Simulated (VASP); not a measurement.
# HgPt (P4/mmm) in VASP: further runs

The runs below take HgPt through single point, with PBEsol.

Program: VASP 6.6.1. These are calculated values, not measurements. Logs are shortened: lines on timing, memory, paths and dates and some standing lists are left out, and cuts for length are marked.

### 1 The cell of the first run

It takes space group P4/mmm (No. 123, tetragonal). The conventional cell has a = 2.888 Å, b = 2.888 Å, c = 3.941 Å, α = 90.00°, β = 90.00°, γ = 90.00°. Within 3.7 Å of Hg (site symmetry 4/mmm) lie 8 Pt at 2.84 Å and 4 Hg at 2.89 Å. Within 3.7 Å of Pt (site symmetry 4/mmm) lie 8 Hg at 2.84 Å and 4 Pt at 2.89 Å.

### 2 Single point, PBEsol (biaxial strain in the a-b plane: -3.0 %)

Input file INCAR:

```
SYSTEM = HgPt
PREC = Accurate
ENCUT = 520
EDIFF = 1E-6
ISMEAR = 0
SIGMA = 0.1
LREAL = .FALSE.
LASPH = .TRUE.
NELM = 80
ALGO = Fast
ISIF = 2
LWAVE = .FALSE.
LCHARG = .FALSE.
GGA = PS
NBANDS = 18
```

Input file KPOINTS:

```
regular mesh
0
G
  14 14 12
  0 0 0
```

Input file POSCAR:

```
HgPt
1.0
    2.8877918373      0.0000000000      0.0000000000
    0.0000000000      2.8877918373      0.0000000000
    0.0000000000      0.0000000000      3.9414944795
Hg Pt
1 1
Direct
    0.0000000000      0.0000000000      0.0000000000
    0.5000000000      0.5000000000      0.5000000000
```

Potentials or basis: VASP PAW PBE potentials, release 64 (Hg, Pt).

Command:

```sh
cat potpaw_PBE.64/Hg/POTCAR potpaw_PBE.64/Pt/POTCAR > POTCAR
mpirun -np 1 vasp_std > vasp.out
```

OUTCAR:

```text
SYSTEM = HgPt
   PREC = Accurate
   ENCUT = 520
   EDIFF = 1E-6
   ISMEAR = 0
   LREAL = .FALSE.
   LASPH = .TRUE.
   NELM = 80
   ISIF = 2
   GGA = PS

 ion  position               nearest neighbor table
   1  0.000  0.000  0.000-   2 2.84   2 2.84   2 2.84   2 2.84   2 2.84   2 2.84   2 2.84   2 2.84

   2  0.500  0.500  0.500-   1 2.84   1 2.84   1 2.84   1 2.84   1 2.84   1 2.84   1 2.84   1 2.84

  LATTYP: Found a simple tetragonal cell.
 ALAT       =     2.8877918373
 C/A-ratio  =     1.3648817857

  Lattice vectors:

 A1 = (   2.8877918373,   0.0000000000,   0.0000000000)
 A2 = (   0.0000000000,   2.8877918373,   0.0000000000)
 A3 = (   0.0000000000,   0.0000000000,   3.9414944795)

Analysis of symmetry for initial positions (statically):
=====================================================================
 Subroutine PRICEL returns:
 Original cell was already a primitive cell.

 Routine SETGRP: Setting up the symmetry group for a
 simple tetragonal supercell.

 Subroutine GETGRP returns: Found 16 space group operations
 (whereof 16 operations were pure point group operations)
 out of a pool of 16 trial point group operations.

The static configuration has the point symmetry D_4h.

Analysis of symmetry for dynamics (positions and initial velocities):
=====================================================================
 Subroutine PRICEL returns:
 Original cell was already a primitive cell.

 Routine SETGRP: Setting up the symmetry group for a
 simple tetragonal supercell.

 Subroutine GETGRP returns: Found 16 space group operations
 (whereof 16 operations were pure point group operations)
 out of a pool of 16 trial point group operations.

The dynamic configuration has the point symmetry D_4h.

 Subroutine INISYM returns: Found 16 space group operations
 (whereof 16 operations are pure point group operations),
 and found     1 'primitive' translations

----------------------------------------------------------------------------------------

                                     Primitive cell

  volume of cell :      32.8695

  direct lattice vectors                    reciprocal lattice vectors
     2.887791837  0.000000000  0.000000000     0.346285348  0.000000000  0.000000000
     0.000000000  2.887791837  0.000000000     0.000000000  0.346285348  0.000000000
     0.000000000  0.000000000  3.941494480     0.000000000  0.000000000  0.253710872

  length of vectors
     2.887791837  2.887791837  3.941494480     0.346285348  0.346285348  0.253710872

  position of ions in fractional coordinates (direct lattice)
     0.000000000  0.000000000  0.000000000
     0.500000000  0.500000000  0.500000000

  ion indices of the primitive-cell ions
   primitive index   ion index
                 1           1
                 2           2

----------------------------------------------------------------------------------------

 KPOINTS: regular mesh

Automatic generation of k-mesh.
 Grid dimensions read from file:
 generate k-points for:   14   14   12

 Generating k-lattice:

  Cartesian coordinates                     Fractional coordinates (reciprocal lattice)
     0.024734668  0.000000000  0.000000000     0.071428571  0.000000000  0.000000000
     0.000000000  0.024734668  0.000000000     0.000000000  0.071428571  0.000000000
     0.000000000  0.000000000  0.021142573     0.000000000  0.000000000  0.083333333

  Length of vectors
     0.024734668  0.024734668  0.021142573

  Shift w.r.t. Gamma in fractional coordinates (k-lattice)
     0.000000000  0.000000000  0.000000000

 Subroutine IBZKPT returns following result:
 ===========================================

 Found    252 irreducible k-points:

 Following reciprocal coordinates:
            Coordinates               Weight
  0.000000  0.000000  0.000000      1.000000
  0.071429  0.000000  0.000000      4.000000
  0.142857  0.000000  0.000000      4.000000
  0.214286  0.000000  0.000000      4.000000
  0.285714  0.000000  0.000000      4.000000
  0.357143  0.000000  0.000000      4.000000
[... 16 lines left out ...]
  0.285714  0.214286  0.000000      8.000000
  0.357143  0.214286  0.000000      8.000000
 [... further k-points ...]
   k-points           NKPTS =    252   k-points in BZ     NKDIM =    252   number of bands    NBANDS=     18
   number of dos      NEDOS =    301   number of ions     NIONS =      2
   total plane-waves  NPLWV =  17280
   dimension x,y,z NGX =    24 NGY =   24 NGZ =   30
   dimension x,y,z NGXF=    48 NGYF=   48 NGZF=   60
   ions per type =               1   1
   NGX,Y,Z   is equivalent  to a cutoff of  13.82, 13.82, 12.65 a.u.
   NGXF,Y,Z  is equivalent  to a cutoff of  27.63, 27.63, 25.31 a.u.
 SYSTEM =  HgPt
   PREC   = accura    normal or accurate (medium, high low for compatibility)
   ISTART =      0    job   : 0-new  1-cont  2-samecut
   ICHARG =      2    charge: 1-file 2-atom 10-const
   ISPIN  =      1    spin polarized calculation?
   LNONCOLLINEAR =      F non collinear calculations
   LSORBIT =      F    spin-orbit coupling
   LASPH  =      T    aspherical Exc in radial PAW
   ENCUT  =  520.0 eV  38.22 Ry    6.18 a.u.   5.37  5.37  7.33*2*pi/ulx,y,z
   NELM   =     80;   NELMIN=  2; NELMDL= -5     # of ELM steps
   EDIFF  = 0.1E-05   stopping-criterion for ELM
   LREAL  =      F    real-space projection
   EDIFFG = 0.1E-04   stopping-criterion for IOM
   NSW    =      0    number of steps for IOM
   IBRION =     -1    ionic relax: 0-MD 1-quasi-New 2-CG
   NFREE  =      0    steps in history (QN), initial steepest desc. (CG)
   ISIF   =      2    stress and relaxation
   ISYM   =      2    0-nonsym 1-usesym 2-fastsym
   POTIM  = 0.5000    time-step for ionic-motion
   TEBEG  =    0.0;   TEEND  =   0.0 temperature during run
   PSTRESS=    0.0 pullay stress
   NELECT =      22.0000    total number of electrons
   NUPDOWN=      -1.0000    fix difference up-down
   EMIN   =  10.00;   EMAX   =-10.00  energy-range for DOS
   EFERMI =   0.00;   METHOD = LEGACY
   ISMEAR =     0;   SIGMA  =   0.10  broadening in eV -4-tet -1-fermi 0-gaus
   EFERMI_NEDOS =   21; number of points for ismear=-14 and -15
   IALGO  =     68    algorithm
   IMIX   =      4    mixing-type and parameters
     AMIX     =   0.40;   BMIX     =  1.00
     AMIX_MAG =   1.60;   BMIX_MAG =  1.00
  volume/ion in A,a.u.               =      16.43       110.91
  Fermi-wavevector in a.u.,A,eV,Ry     =   1.432028  2.706140 27.901522  2.050704
  Thomas-Fermi vector in A             =   2.551700
   LORBIT       =      0    0 simple, 1 ext, 2 COOP (PROOUT), +10 PAW based schemes
   GGA     = PS    functional components
   LHFCALC =     F    Hartree Fock is set to
   AEXX    =    0.0000 exact exchange contribution
   IVDW    =     0    specifies the selected vdW correction
   LEPSILON=     F    determine dielectric tensor
   LRPA    =     F    only Hartree local field effects (RPA)
 non-spin polarized calculation
 RMM-DIIS sequential band-by-band and
 Gauss-broadening in eV      SIGMA  =   0.10
  energy-cutoff  :      520.00
  volume of cell :       32.87
 maximum number of plane-waves:       904
 NGX is ok and might be reduce to    24
   NGX = 11   NGY = 11   NGZ = 15

 number of electron      22.0000005 magnetization

 Free energy of the ion-electron system (eV)
  ---------------------------------------------------
  ext. energy  EPLUGINS =         0.00000000
  ---------------------------------------------------
  free energy    TOTEN  =        -7.47895393 eV

  energy without entropy =       -7.47557217  energy(sigma->0) =       -7.47726305

 E-fermi :   7.6684     XC(G=0): -13.1060

 val. band max:        7.6657773970   @ k =   0.5000   0.2857   0.1667
 cond. band min:       7.6896391342   @ k =   0.1429   0.0714   0.2500
 fundamental gap:      0.0238617372
 Fermi energy:         7.6684473256

 k-point     1 :       0.0000    0.0000    0.0000
  band No.  band energies     occupation
      1      -3.3255      2.00000
      2      -1.4201      2.00000
      3      -1.1772      2.00000
      4       0.5766      2.00000
      5       0.5766      2.00000
      6       1.3320      2.00000
[... 10 lines left out ...]
     17      24.2905      0.00000
     18      26.1737      0.00000

 k-point     2 :       0.0714    0.0000    0.0000
  band No.  band energies     occupation
      1      -3.2047      2.00000
      2      -1.3641      2.00000
      3      -1.1155      2.00000
      4       0.5227      2.00000
      5       0.5968      2.00000
      6       1.2870      2.00000
[... 10 lines left out ...]
     17      24.6664      0.00000
     18      25.4877      0.00000

 k-point     3 :       0.1429    0.0000    0.0000
  band No.  band energies     occupation
      1      -2.8557      2.00000
      2      -1.2236      2.00000
      3      -0.9129      2.00000
      4       0.3749      2.00000
      5       0.6544      2.00000
      6       1.1630      2.00000
[... 10 lines left out ...]
     17      23.9761      0.00000
     18      25.2281      0.00000

 k-point     4 :       0.2143    0.0000    0.0000
  band No.  band energies     occupation
      1      -2.3276      2.00000
      2      -1.0260      2.00000
      3      -0.5631      2.00000
      4       0.1690      2.00000
      5       0.7402      2.00000
      6       0.9893      2.00000
[... 375 lines left out ...]
      4      -0.0418      2.00000
      5       0.3167      2.00000
      6       0.7292      2.00000
[... 10 lines left out ...]
     17      23.6462      0.00000
     18      23.8950      0.00000

 k-point    23 :       0.2857    0.2143    0.0000
  band No.  band energies     occupation
      1      -1.0203      2.00000
      2      -0.3291      2.00000
      3      -0.2381      2.00000
      4      -0.0606      2.00000
      5       0.1757      2.00000
      6       0.9087      2.00000
[... 10 lines left out ...]
     17      22.3399      0.00000
     18      23.3651      0.00000

 k-point    24 :       0.3571    0.2143    0.0000
  band No.  band energies     occupation
      1      -0.7976      2.00000
      2      -0.4349      2.00000
      3      -0.2315      2.00000
      4       0.0589      2.00000
      5       0.0794      2.00000
      6       1.6320      2.00000
[... 10 lines left out ...]
     17      20.8828      0.00000
     18      21.9946      0.00000

 [... further k-points ...]

------------------------ aborting loop because EDIFF is reached ----------------------------------------

  FORCE on cell =-STRESS in cart. coord.  units (eV):
  Direction    XX          YY          ZZ          XY          YZ          ZX
  --------------------------------------------------------------------------------------
  -------------------------------------------------------------------------------------
  Total        2.2451312      2.2451312      1.6904635      0.0000000      0.0000000      0.0000000
  in kB      109.4358510    109.4358510     82.3993306      0.0000000      0.0000000      0.0000000
  external PRESSURE =     100.4236775 kB  Pullay stress =       0.0000000 kB

 VOLUME and BASIS-vectors are now :
 -----------------------------------------------------------------------------
  energy-cutoff  :      520.00
  volume of cell :       32.87
      direct lattice vectors                 reciprocal lattice vectors
     2.887791837  0.000000000  0.000000000     0.346285348  0.000000000  0.000000000
     0.000000000  2.887791837  0.000000000     0.000000000  0.346285348  0.000000000
     0.000000000  0.000000000  3.941494480     0.000000000  0.000000000  0.253710872

 POSITION                                       TOTAL-FORCE (eV/Angst)
 -----------------------------------------------------------------------------------
      0.00000      0.00000      0.00000         0.000000      0.000000      0.000000
      1.44390      1.44390      1.97075         0.000000      0.000000      0.000000
 -----------------------------------------------------------------------------------
    total drift:                                0.000000      0.000000     -0.000000

  FREE ENERGIE OF THE ION-ELECTRON SYSTEM (eV)
  ---------------------------------------------------
  free  energy   TOTEN  =        -7.4789539321 eV

  energy  without entropy=       -7.4755721663  energy(sigma->0) =       -7.47726305
```

It took 42 s on 1 thread of Intel Xeon Platinum 8559C (Emerald Rapids), shared host; peak memory 0.27 GiB.

Results:

- Free energy: -7.4790 eV
- Pressure: 10.0 GPa
- Band gap on the k mesh: zero (bands 11 and 12 overlap by 3.99 eV)

Stress tensor (GPa, compression positive):
```
10.94  0.00  0.00
 0.00 10.94  0.00
 0.00  0.00  8.24
```

Levels at points of the mesh, in eV from the Fermi level:
| k point | band 8 | band 9 | band 10 | band 11 | band 12 | band 13 | band 14 | band 15 |
| --- | --- | --- | --- | --- | --- | --- | --- | --- |
| (0.00, 0.00, 0.00) | -3.28 | -1.11 | -1.11 | -0.71 | 0.75 | 6.15 | 9.17 | 9.17 |
| (0.50, 0.00, 0.00) | -4.06 | -3.22 | -2.33 | -1.63 | 1.20 | 8.21 | 9.32 | 9.90 |
| (0.50, 0.50, 0.00) | -1.63 | -1.34 | 0.02 | 0.02 | 0.30 | 4.49 | 6.08 | 9.08 |
| (0.00, 0.00, 0.50) | -4.71 | -2.77 | -2.11 | -2.11 | -0.84 | 14.11 | 14.11 | 14.77 |
| (0.50, 0.00, 0.50) | -2.15 | -1.60 | -1.32 | -1.12 | -1.03 | 2.67 | 3.48 | 13.71 |
| (0.50, 0.50, 0.50) | -4.58 | -1.84 | 0.30 | 2.22 | 5.86 | 5.93 | 5.93 | 6.10 |

Caveat: the cell differs from its parent crystal (biaxial strain in the a-b plane: -3.0 %); the cell stands under pressure; the PAW data sets were made with another functional, which shifts forces and pressure a little; spin-orbit coupling is left out, which moves the levels of the heavy elements.

### 3 Single point, PBEsol (biaxial strain in the a-b plane: -2.0 %)

Input file INCAR:

```
SYSTEM = HgPt
ALGO = Fast ; EDIFF = 1E-6
ENCUT = 520 ; GGA = PS
ISIF = 2 ; ISMEAR = 0
LASPH = .True. ; LCHARG = .False.
LREAL = .False. ; LWAVE = .False.
NBANDS = 18 ; NELM = 80
PREC = Accurate ; SIGMA = 0.1
```

Input file KPOINTS:

```
k-points
0
Gamma
  14 14 12
  0 0 0
```

Input file POSCAR:

```
HgPt
1.0
    2.9175628872      0.0000000000      0.0000000000
    0.0000000000      2.9175628872      0.0000000000
    0.0000000000      0.0000000000      3.9182636673
Hg Pt
1 1
Direct
    0.0000000000      0.0000000000      0.0000000000
    0.5000000000      0.5000000000      0.5000000000
```

Potentials or basis: VASP PAW PBE potentials, release 64 (Hg, Pt).

Command:

```sh
cat potpaw_PBE.64/Hg/POTCAR potpaw_PBE.64/Pt/POTCAR > POTCAR
mpirun -np 1 vasp_std > vasp.out
```

OUTCAR:

```text
SYSTEM = HgPt
   EDIFF = 1E-6
   ENCUT = 520
   GGA = PS
   ISIF = 2
   ISMEAR = 0
   LASPH = .True.
   LREAL = .False.
   NELM = 80
   PREC = Accurate

 ion  position               nearest neighbor table
   1  0.000  0.000  0.000-   2 2.85   2 2.85   2 2.85   2 2.85   2 2.85   2 2.85   2 2.85   2 2.85

   2  0.500  0.500  0.500-   1 2.85   1 2.85   1 2.85   1 2.85   1 2.85   1 2.85   1 2.85   1 2.85

  LATTYP: Found a simple tetragonal cell.
 ALAT       =     2.9175628872
 C/A-ratio  =     1.3429920172

  Lattice vectors:

 A1 = (   2.9175628872,   0.0000000000,   0.0000000000)
 A2 = (   0.0000000000,   2.9175628872,   0.0000000000)
 A3 = (   0.0000000000,   0.0000000000,   3.9182636673)

Analysis of symmetry for initial positions (statically):
=====================================================================
 Subroutine PRICEL returns:
 Original cell was already a primitive cell.

 Routine SETGRP: Setting up the symmetry group for a
 simple tetragonal supercell.

 Subroutine GETGRP returns: Found 16 space group operations
 (whereof 16 operations were pure point group operations)
 out of a pool of 16 trial point group operations.

The static configuration has the point symmetry D_4h.

Analysis of symmetry for dynamics (positions and initial velocities):
=====================================================================
[... 157 lines left out ...]

  energy without entropy =       -7.50609404  energy(sigma->0) =       -7.50778545

 E-fermi :   7.4565     XC(G=0): -13.0202

 val. band max:        7.4564144979   @ k =   0.2143   0.2143   0.4167
 cond. band min:       7.4986704169   @ k =   0.5000   0.2143   0.2500
 fundamental gap:      0.0422559190
 Fermi energy:         7.4565236354

 k-point     1 :       0.0000    0.0000    0.0000
  band No.  band energies     occupation
      1      -3.3701      2.00000
      2      -1.4822      2.00000
      3      -1.2544      2.00000
      4       0.4080      2.00000
      5       0.4080      2.00000
      6       1.1227      2.00000
[... 481 lines left out ...]
      5      -0.0425      2.00000
      6       1.4567      2.00000
[... 10 lines left out ...]
     17      20.6752      0.00000
     18      21.5281      0.00000

 [... further k-points ...]
[... 5 lines left out ...]
  --------------------------------------------------------------------------------------
  -------------------------------------------------------------------------------------
  Total        1.5199266      1.5199266      1.1861657      0.0000000      0.0000000      0.0000000
  in kB       73.0128131     73.0128131     56.9799213      0.0000000      0.0000000      0.0000000
  external PRESSURE =      67.6685159 kB  Pullay stress =       0.0000000 kB

 VOLUME and BASIS-vectors are now :
 -----------------------------------------------------------------------------
  energy-cutoff  :      520.00
  volume of cell :       33.35
      direct lattice vectors                 reciprocal lattice vectors
     2.917562887  0.000000000  0.000000000     0.342751824  0.000000000  0.000000000
     0.000000000  2.917562887  0.000000000     0.000000000  0.342751824  0.000000000
     0.000000000  0.000000000  3.918263667     0.000000000  0.000000000  0.255215086

 POSITION                                       TOTAL-FORCE (eV/Angst)
 -----------------------------------------------------------------------------------
      0.00000      0.00000      0.00000         0.000000      0.000000      0.000000
      1.45878      1.45878      1.95913         0.000000      0.000000      0.000000
 -----------------------------------------------------------------------------------
    total drift:                                0.000000      0.000000     -0.000000

  FREE ENERGIE OF THE ION-ELECTRON SYSTEM (eV)
  ---------------------------------------------------
  free  energy   TOTEN  =        -7.5094768555 eV

  energy  without entropy=       -7.5060940351  energy(sigma->0) =       -7.50778545
```

OSZICAR:

```text
N       E                     dE             d eps       ncg     rms          rms(c)
DAV:   1     0.149517370299E+03    0.14952E+03   -0.11946E+04  9224   0.122E+03
DAV:   2    -0.466924971941E+01   -0.15419E+03   -0.14621E+03  9470   0.297E+02
DAV:   3    -0.790425368896E+01   -0.32350E+01   -0.32197E+01 10574   0.473E+01
DAV:   4    -0.791659906396E+01   -0.12345E-01   -0.12343E-01 10060   0.271E+00
DAV:   5    -0.791670848332E+01   -0.10942E-03   -0.10942E-03 10012   0.285E-01    0.145E+01
RMM:   6    -0.757216460111E+01    0.34454E+00   -0.44998E-01  9186   0.549E+00    0.974E+00
RMM:   7    -0.751632470506E+01    0.55840E-01   -0.15535E-01  9354   0.278E+00    0.222E+00
RMM:   8    -0.751036648775E+01    0.59582E-02   -0.15497E-02  9623   0.104E+00    0.609E-01
RMM:   9    -0.750950203890E+01    0.86445E-03   -0.13632E-03  9853   0.354E-01    0.105E-01
RMM:  10    -0.750947650815E+01    0.25531E-04   -0.13154E-04 10027   0.878E-02    0.278E-02
RMM:  11    -0.750947670254E+01   -0.19438E-06   -0.21433E-05 10044   0.340E-02    0.941E-03
RMM:  12    -0.750947685545E+01   -0.15292E-06   -0.40282E-06  8454   0.162E-02
   1 F= -.75094769E+01 E0= -.75077854E+01  d E =-.338282E-02
```

Wall time 45 s (1 thread of Intel Xeon Platinum 8559C (Emerald Rapids), shared host); peak memory 0.27 GiB.

What came out:

* Free energy: -7.5095 eV
* Pressure: 6.8 GPa
* Band gap on the k mesh: zero (bands 11 and 12 overlap by 3.90 eV)

Caveat: the cell differs from its parent crystal (biaxial strain in the a-b plane: -2.0 %); the cell stands under pressure; the PAW data sets were made with another functional, which shifts forces and pressure a little; spin-orbit coupling is left out, which moves the levels of the heavy elements.

(Continued in part 2 of 2.)

The gap in the log of VASP goes by the Fermi energy; the results here count the filled bands.